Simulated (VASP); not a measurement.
# SbAs (R-3m) in VASP: a series of runs

Runs on SbAs. Level: PBEsol. Tasks: single point.

All numbers are computed with VASP 6.6.1; they aren't measurements. Logs are shortened: lines on timing, memory, paths and dates and some standing lists are left out, and cuts for length are marked.

### 1 The cell of the first run

The structure is trigonal, space group R-3m (No. 166). The conventional cell has a = 4.227 Å, b = 4.227 Å, c = 10.566 Å, α = 90.00°, β = 90.00°, γ = 120.00°. Sb (site symmetry -3m) has 6 As at 3.01 Å within 4.0 Å. As (site symmetry -3m) has 6 Sb at 3.01 Å within 4.0 Å.

### 2 Single point, PBEsol (strain +0.050 along x and y, -0.025 along z)

The input, INCAR:

```
ALGO = Normal
EDIFF = 1E-6
ENCUT = 520
GGA = PS
ISIF = 2
ISMEAR = 0
LASPH = T
LCHARG = T
LELF = T
LREAL = F
LVHAR = T
LWAVE = F
NBANDS = 12
NELM = 80
PREC = Accurate
SIGMA = 0.15
```

The input, KPOINTS:

```
k-points
0
Gamma
  12 12 12
```

The input, POSCAR:

```
SbAs
1.0
    2.1133863035      1.2201641512      3.5220217500
   -2.1133863035      1.2201641512      3.5220217500
    0.0000000000     -2.4403283025      3.5220217500
Sb As
1 1
Direct
    0.5000000000      0.5000000000      0.5000000000
    0.0000000000      0.0000000000      0.0000000000
```

Potentials or basis: VASP PAW PBE potentials, release 64 (Sb, As).

On the command line:

```
cat potpaw_PBE.64/Sb/POTCAR potpaw_PBE.64/As/POTCAR > POTCAR
mpirun -np 1 vasp_std > vasp.out
```

OUTCAR:

```text
EDIFF = 1E-6
   ENCUT = 520
   GGA = PS
   ISIF = 2
   ISMEAR = 0
   LASPH = T
   LREAL = F
   NELM = 80
   PREC = Accurate

 ion  position               nearest neighbor table
   1  0.500  0.500  0.500-   2 3.01   2 3.01   2 3.01   2 3.01   2 3.01   2 3.01
   2  0.000  0.000  0.000-   1 3.01   1 3.01   1 3.01   1 3.01   1 3.01   1 3.01

  LATTYP: Found a trigonal (rhomboedric) cell.
 ALAT       =     4.2848383203
 COS(alpha) =     0.5134596155

  Lattice vectors:

 A1 = (   2.1133863035,   1.2201641512,   3.5220217500)
 A2 = (  -2.1133863035,   1.2201641512,   3.5220217500)
 A3 = (   0.0000000000,  -2.4403283025,   3.5220217500)

Analysis of symmetry for initial positions (statically):
=====================================================================
 Subroutine PRICEL returns:
 Original cell was already a primitive cell.

 Routine SETGRP: Setting up the symmetry group for a
 trigonal (rhombohedral) supercell.

 Subroutine GETGRP returns: Found 12 space group operations
 (whereof 12 operations were pure point group operations)
 out of a pool of 12 trial point group operations.

The static configuration has the point symmetry D_3d.

Analysis of symmetry for dynamics (positions and initial velocities):
=====================================================================
 Subroutine PRICEL returns:
 Original cell was already a primitive cell.

 Routine SETGRP: Setting up the symmetry group for a
 trigonal (rhombohedral) supercell.

 Subroutine GETGRP returns: Found 12 space group operations
 (whereof 12 operations were pure point group operations)
 out of a pool of 12 trial point group operations.

The dynamic configuration has the point symmetry D_3d.

 Subroutine INISYM returns: Found 12 space group operations
 (whereof 12 operations are pure point group operations),
 and found     1 'primitive' translations

----------------------------------------------------------------------------------------

                                     Primitive cell

  volume of cell :      54.4930

  direct lattice vectors                    reciprocal lattice vectors
     2.113386304  1.220164151  3.522021750     0.236587130  0.136593643  0.094642611
    -2.113386304  1.220164151  3.522021750    -0.236587130  0.136593643  0.094642611
     0.000000000 -2.440328303  3.522021750     0.000000000 -0.273187286  0.094642611

  length of vectors
     4.284838320  4.284838320  4.284838320     0.289116788  0.289116788  0.289116788

  position of ions in fractional coordinates (direct lattice)
     0.500000000  0.500000000  0.500000000
     0.000000000  0.000000000  0.000000000

  ion indices of the primitive-cell ions
   primitive index   ion index
                 1           1
                 2           2

----------------------------------------------------------------------------------------

 KPOINTS: k-points

Automatic generation of k-mesh.
 Grid dimensions read from file:
 generate k-points for:   12   12   12

 Generating k-lattice:

  Cartesian coordinates                     Fractional coordinates (reciprocal lattice)
     0.019715594  0.011382804  0.007886884     0.083333333 -0.000000000 -0.000000000
    -0.019715594  0.011382804  0.007886884    -0.000000000  0.083333333 -0.000000000
     0.000000000 -0.022765607  0.007886884     0.000000000  0.000000000  0.083333333

  Length of vectors
     0.024093066  0.024093066  0.024093066

  Shift w.r.t. Gamma in fractional coordinates (k-lattice)
     0.000000000  0.000000000  0.000000000

 Subroutine IBZKPT returns following result:
 ===========================================

 Found    189 irreducible k-points:

 Following reciprocal coordinates:
            Coordinates               Weight
  0.000000  0.000000  0.000000      1.000000
  0.083333  0.000000  0.000000      6.000000
  0.166667  0.000000 -0.000000      6.000000
  0.250000  0.000000 -0.000000      6.000000
  0.333333  0.000000 -0.000000      6.000000
  0.416667  0.000000 -0.000000      6.000000
[... 16 lines left out ...]
  0.500000  0.166667 -0.000000     12.000000
 -0.416667  0.166667  0.000000     12.000000
 [... further k-points ...]
   k-points           NKPTS =    189   k-points in BZ     NKDIM =    189   number of bands    NBANDS=     12
   number of dos      NEDOS =    301   number of ions     NIONS =      2
   total plane-waves  NPLWV =  32768
   dimension x,y,z NGX =    32 NGY =   32 NGZ =   32
   dimension x,y,z NGXF=    64 NGYF=   64 NGZF=   64
   ions per type =               1   1
   NGX,Y,Z   is equivalent  to a cutoff of  12.42, 12.42, 12.42 a.u.
   NGXF,Y,Z  is equivalent  to a cutoff of  24.83, 24.83, 24.83 a.u.
 SYSTEM =  unknown system
   PREC   = accura    normal or accurate (medium, high low for compatibility)
   ISTART =      0    job   : 0-new  1-cont  2-samecut
   ICHARG =      2    charge: 1-file 2-atom 10-const
   ISPIN  =      1    spin polarized calculation?
   LNONCOLLINEAR =      F non collinear calculations
   LSORBIT =      F    spin-orbit coupling
   LASPH  =      T    aspherical Exc in radial PAW
   ENCUT  =  520.0 eV  38.22 Ry    6.18 a.u.   7.97  7.97  7.97*2*pi/ulx,y,z
   NELM   =     80;   NELMIN=  2; NELMDL= -5     # of ELM steps
   EDIFF  = 0.1E-05   stopping-criterion for ELM
   LREAL  =      F    real-space projection
   EDIFFG = 0.1E-04   stopping-criterion for IOM
   NSW    =      0    number of steps for IOM
   IBRION =     -1    ionic relax: 0-MD 1-quasi-New 2-CG
   NFREE  =      0    steps in history (QN), initial steepest desc. (CG)
   ISIF   =      2    stress and relaxation
   ISYM   =      2    0-nonsym 1-usesym 2-fastsym
   POTIM  = 0.5000    time-step for ionic-motion
   TEBEG  =    0.0;   TEEND  =   0.0 temperature during run
   PSTRESS=    0.0 pullay stress
   NELECT =      10.0000    total number of electrons
   NUPDOWN=      -1.0000    fix difference up-down
   EMIN   =  10.00;   EMAX   =-10.00  energy-range for DOS
   EFERMI =   0.00;   METHOD = LEGACY
   ISMEAR =     0;   SIGMA  =   0.15  broadening in eV -4-tet -1-fermi 0-gaus
   EFERMI_NEDOS =   21; number of points for ismear=-14 and -15
   IALGO  =     38    algorithm
   IMIX   =      4    mixing-type and parameters
     AMIX     =   0.40;   BMIX     =  1.00
     AMIX_MAG =   1.60;   BMIX_MAG =  1.00
  volume/ion in A,a.u.               =      27.25       183.87
  Fermi-wavevector in a.u.,A,eV,Ry     =   0.930311  1.758032 11.775543  0.865478
  Thomas-Fermi vector in A             =   2.056686
   LORBIT       =      0    0 simple, 1 ext, 2 COOP (PROOUT), +10 PAW based schemes
   GGA     = PS    functional components
   LHFCALC =     F    Hartree Fock is set to
   AEXX    =    0.0000 exact exchange contribution
   IVDW    =     0    specifies the selected vdW correction
   LEPSILON=     F    determine dielectric tensor
   LRPA    =     F    only Hartree local field effects (RPA)
 non-spin polarized calculation
 Gauss-broadening in eV      SIGMA  =   0.15
  energy-cutoff  :      520.00
  volume of cell :       54.49
 maximum number of plane-waves:      1483
   NGX = 15   NGY = 15   NGZ = 15

 number of electron      10.0000001 magnetization

 Free energy of the ion-electron system (eV)
  ---------------------------------------------------
  ext. energy  EPLUGINS =         0.00000000
  ---------------------------------------------------
  free energy    TOTEN  =        -9.45232114 eV

  energy without entropy =       -9.44192231  energy(sigma->0) =       -9.44712172

 E-fermi :   5.4444     XC(G=0):  -9.6968

 val. band max:        5.4407312367   @ k =  -0.0833   0.1667   0.0833
 cond. band min:       5.4660330272   @ k =   0.3333   0.1667   0.1667
 fundamental gap:      0.0253017905
 Fermi energy:         5.4444368727

 k-point     1 :       0.0000    0.0000    0.0000
  band No.  band energies     occupation
      1      -7.4077      2.00000
      2      -0.0450      2.00000
      3       3.7298      2.00000
      4       3.9559      2.00000
      5       3.9559      2.00000
      6       8.7975      0.00000
      7       8.7975      0.00000
      8       8.8906      0.00000
      9      10.7061      0.00000
     10      10.9699      0.00000
     11      10.9699      0.00000
     12      13.0155      0.00000

 k-point     2 :       0.0833    0.0000    0.0000
  band No.  band energies     occupation
      1      -7.3331      2.00000
      2      -0.3143      2.00000
      3       3.7606      2.00000
      4       3.9669      2.00000
      5       4.0704      2.00000
      6       8.4626      0.00000
      7       8.4822      0.00000
      8       8.5559      0.00000
      9      10.8137      0.00000
     10      10.9230      0.00000
     11      11.1292      0.00000
     12      13.4775      0.00000

 k-point     3 :       0.1667    0.0000   -0.0000
  band No.  band energies     occupation
      1      -7.1106      2.00000
      2      -0.9944      2.00000
      3       3.8260      2.00000
      4       4.0084      2.00000
      5       4.3335      2.00000
      6       7.7362      0.00000
      7       7.7484      0.00000
      8       7.8796      0.00000
      9      10.8618      0.00000
     10      11.3361      0.00000
     11      11.5891      0.00000
     12      14.5914      0.00000
[... 286 lines left out ...]
 k-point    23 :       0.5000    0.1667   -0.0000
  band No.  band energies     occupation
      1      -5.3344      2.00000
      2      -3.7339      2.00000
      3       2.4915      2.00000
      4       3.2765      2.00000
      5       3.6577      2.00000
      6       7.0356      0.00000
      7       7.2567      0.00000
      8       8.3438      0.00000
      9      11.6998      0.00000
     10      14.4624      0.00000
     11      15.5529      0.00000
     12      15.8441      0.00000

 k-point    24 :      -0.4167    0.1667    0.0000
  band No.  band energies     occupation
      1      -5.1848      2.00000
      2      -3.9307      2.00000
      3       2.1979      2.00000
      4       3.6589      2.00000
      5       4.0194      2.00000
      6       6.4569      0.00000
      7       6.8198      0.00000
      8       8.7385      0.00000
      9      12.8747      0.00000
     10      13.3408      0.00000
     11      14.2163      0.00000
     12      16.8059      0.00000

 [... further k-points ...]
[... 5 lines left out ...]
  --------------------------------------------------------------------------------------
  -------------------------------------------------------------------------------------
  Total       -2.3857555     -2.3857555     -2.6641923      0.0000000      0.0000000     -0.0000000
  in kB      -70.1448979    -70.1448979    -78.3313688      0.0000000      0.0000000     -0.0000000
  external PRESSURE =     -72.8737215 kB  Pullay stress =       0.0000000 kB

 VOLUME and BASIS-vectors are now :
 -----------------------------------------------------------------------------
  energy-cutoff  :      520.00
  volume of cell :       54.49
      direct lattice vectors                 reciprocal lattice vectors
     2.113386304  1.220164151  3.522021750     0.236587130  0.136593643  0.094642611
    -2.113386304  1.220164151  3.522021750    -0.236587130  0.136593643  0.094642611
     0.000000000 -2.440328303  3.522021750     0.000000000 -0.273187286  0.094642611

 POSITION                                       TOTAL-FORCE (eV/Angst)
 -----------------------------------------------------------------------------------
      0.00000     -0.00000      5.28303        -0.000000      0.000000     -0.000000
      0.00000      0.00000      0.00000         0.000000     -0.000000      0.000000
 -----------------------------------------------------------------------------------
    total drift:                               -0.000000     -0.000000     -0.000000

  FREE ENERGIE OF THE ION-ELECTRON SYSTEM (eV)
  ---------------------------------------------------
  free  energy   TOTEN  =        -9.4523211378 eV

  energy  without entropy=       -9.4419223066  energy(sigma->0) =       -9.44712172
```

It took 1.8 min on 1 thread of Intel Xeon 8259CL, shared host; peak memory 0.28 GiB.

What came out:

```yaml
Free_energy: -9.4523 eV
Pressure: -7.3 GPa
Band_gap_on_the_k_mesh: zero (bands 5 and 6 overlap by 0.23 eV)
```

Caveat: the cell differs from its parent crystal (strain +0.050 along x and y, -0.025 along z); the cell stands under tension; the PAW data sets were made with another functional, which shifts forces and pressure a little; spin-orbit coupling is left out, which moves the levels of the heavy elements.

### 3 Single point, PBEsol (strain +0.050 along x and y, +0.000 along z)

The input, INCAR:

```
PREC = Accurate ; ENCUT = 520
EDIFF = 1E-6 ; ISMEAR = 0
SIGMA = 0.15 ; LREAL = False
LASPH = True ; NELM = 80
ALGO = Normal ; ISIF = 2
LWAVE = False ; LCHARG = False
GGA = PS ; NBANDS = 12
```

The input, KPOINTS:

```
Automatic mesh
0
Gamma
  12 12 12
```

The input, POSCAR:

```
SbAs
1.0
    2.1133863035      1.2201641512      3.6123300000
   -2.1133863035      1.2201641512      3.6123300000
    0.0000000000     -2.4403283025      3.6123300000
Sb As
1 1
Direct
    0.5000000000      0.5000000000      0.5000000000
    0.0000000000      0.0000000000      0.0000000000
```

Potentials or basis: VASP PAW PBE potentials, release 64 (Sb, As).

On the command line:

```
cat potpaw_PBE.64/Sb/POTCAR potpaw_PBE.64/As/POTCAR > POTCAR
mpirun -np 1 vasp_std > vasp.out
```

OUTCAR:

```text
PREC = Accurate
   ENCUT = 520
   EDIFF = 1E-6
   ISMEAR = 0
   LREAL = False
   LASPH = True
   NELM = 80
   ISIF = 2
   GGA = PS

 ion  position               nearest neighbor table
   1  0.500  0.500  0.500-   2 3.04   2 3.04   2 3.04   2 3.04   2 3.04   2 3.04
   2  0.000  0.000  0.000-   1 3.04   1 3.04   1 3.04   1 3.04   1 3.04   1 3.04

  LATTYP: Found a trigonal (rhomboedric) cell.
 ALAT       =     4.3593726903
 COS(alpha) =     0.5299546353

  Lattice vectors:

[... 547 lines left out ...]
------------------------ aborting loop because EDIFF is reached ----------------------------------------

  FORCE on cell =-STRESS in cart. coord.  units (eV):
  Direction    XX          YY          ZZ          XY          YZ          ZX
  --------------------------------------------------------------------------------------
  -------------------------------------------------------------------------------------
  Total       -2.6715130     -2.6715130     -3.3235395      0.0000000      0.0000000      0.0000000
  in kB      -76.5829437    -76.5829437    -95.2742655      0.0000000      0.0000000      0.0000000
  external PRESSURE =     -82.8133843 kB  Pullay stress =       0.0000000 kB

 VOLUME and BASIS-vectors are now :
 -----------------------------------------------------------------------------
  energy-cutoff  :      520.00
  volume of cell :       55.89
      direct lattice vectors                 reciprocal lattice vectors
     2.113386304  1.220164151  3.612330000     0.236587130  0.136593643  0.092276545
    -2.113386304  1.220164151  3.612330000    -0.236587130  0.136593643  0.092276545
     0.000000000 -2.440328303  3.612330000     0.000000000 -0.273187286  0.092276545

 POSITION                                       TOTAL-FORCE (eV/Angst)
 -----------------------------------------------------------------------------------
      0.00000     -0.00000      5.41850        -0.000000     -0.000000     -0.000000
      0.00000      0.00000      0.00000         0.000000      0.000000      0.000000
 -----------------------------------------------------------------------------------
    total drift:                               -0.000000     -0.000000     -0.000000

  FREE ENERGIE OF THE ION-ELECTRON SYSTEM (eV)
  ---------------------------------------------------
  free  energy   TOTEN  =        -9.3765146940 eV

  energy  without entropy=       -9.3649026879  energy(sigma->0) =       -9.37070869
```

Wall time 1.8 min (1 thread of Intel Xeon 8259CL, shared host); peak memory 0.28 GiB.

What came out:

```
Free energy            : -9.3765 eV
Pressure               : -8.3 GPa
Band gap on the k mesh : zero (bands 5 and 6 overlap by 0.48 eV)
```

Levels at points of the mesh, in eV from the Fermi level:
```
           k point  band 2  band 3  band 4  band 5  band 6  band 7  band 8  band 9
(0.00, 0.00, 0.00)   -5.62   -1.83   -1.33   -1.33    3.25    3.25    3.46    5.12
(0.50, 0.00, 0.00)   -9.47   -0.88   -0.68   -0.50   -0.13   -0.08    0.30    8.39
(0.50, 0.50, 0.00)   -7.85   -5.31   -3.47   -3.13    2.73    4.87    5.00    6.38
(0.50, 0.50, 0.50)   -9.65   -0.55   -0.55   -0.03    0.11    0.11    0.63    8.30
```

Caveat: the cell differs from its parent crystal (strain +0.050 along x and y, +0.000 along z); the cell stands under tension; the PAW data sets were made with another functional, which shifts forces and pressure a little; spin-orbit coupling is left out, which moves the levels of the heavy elements.
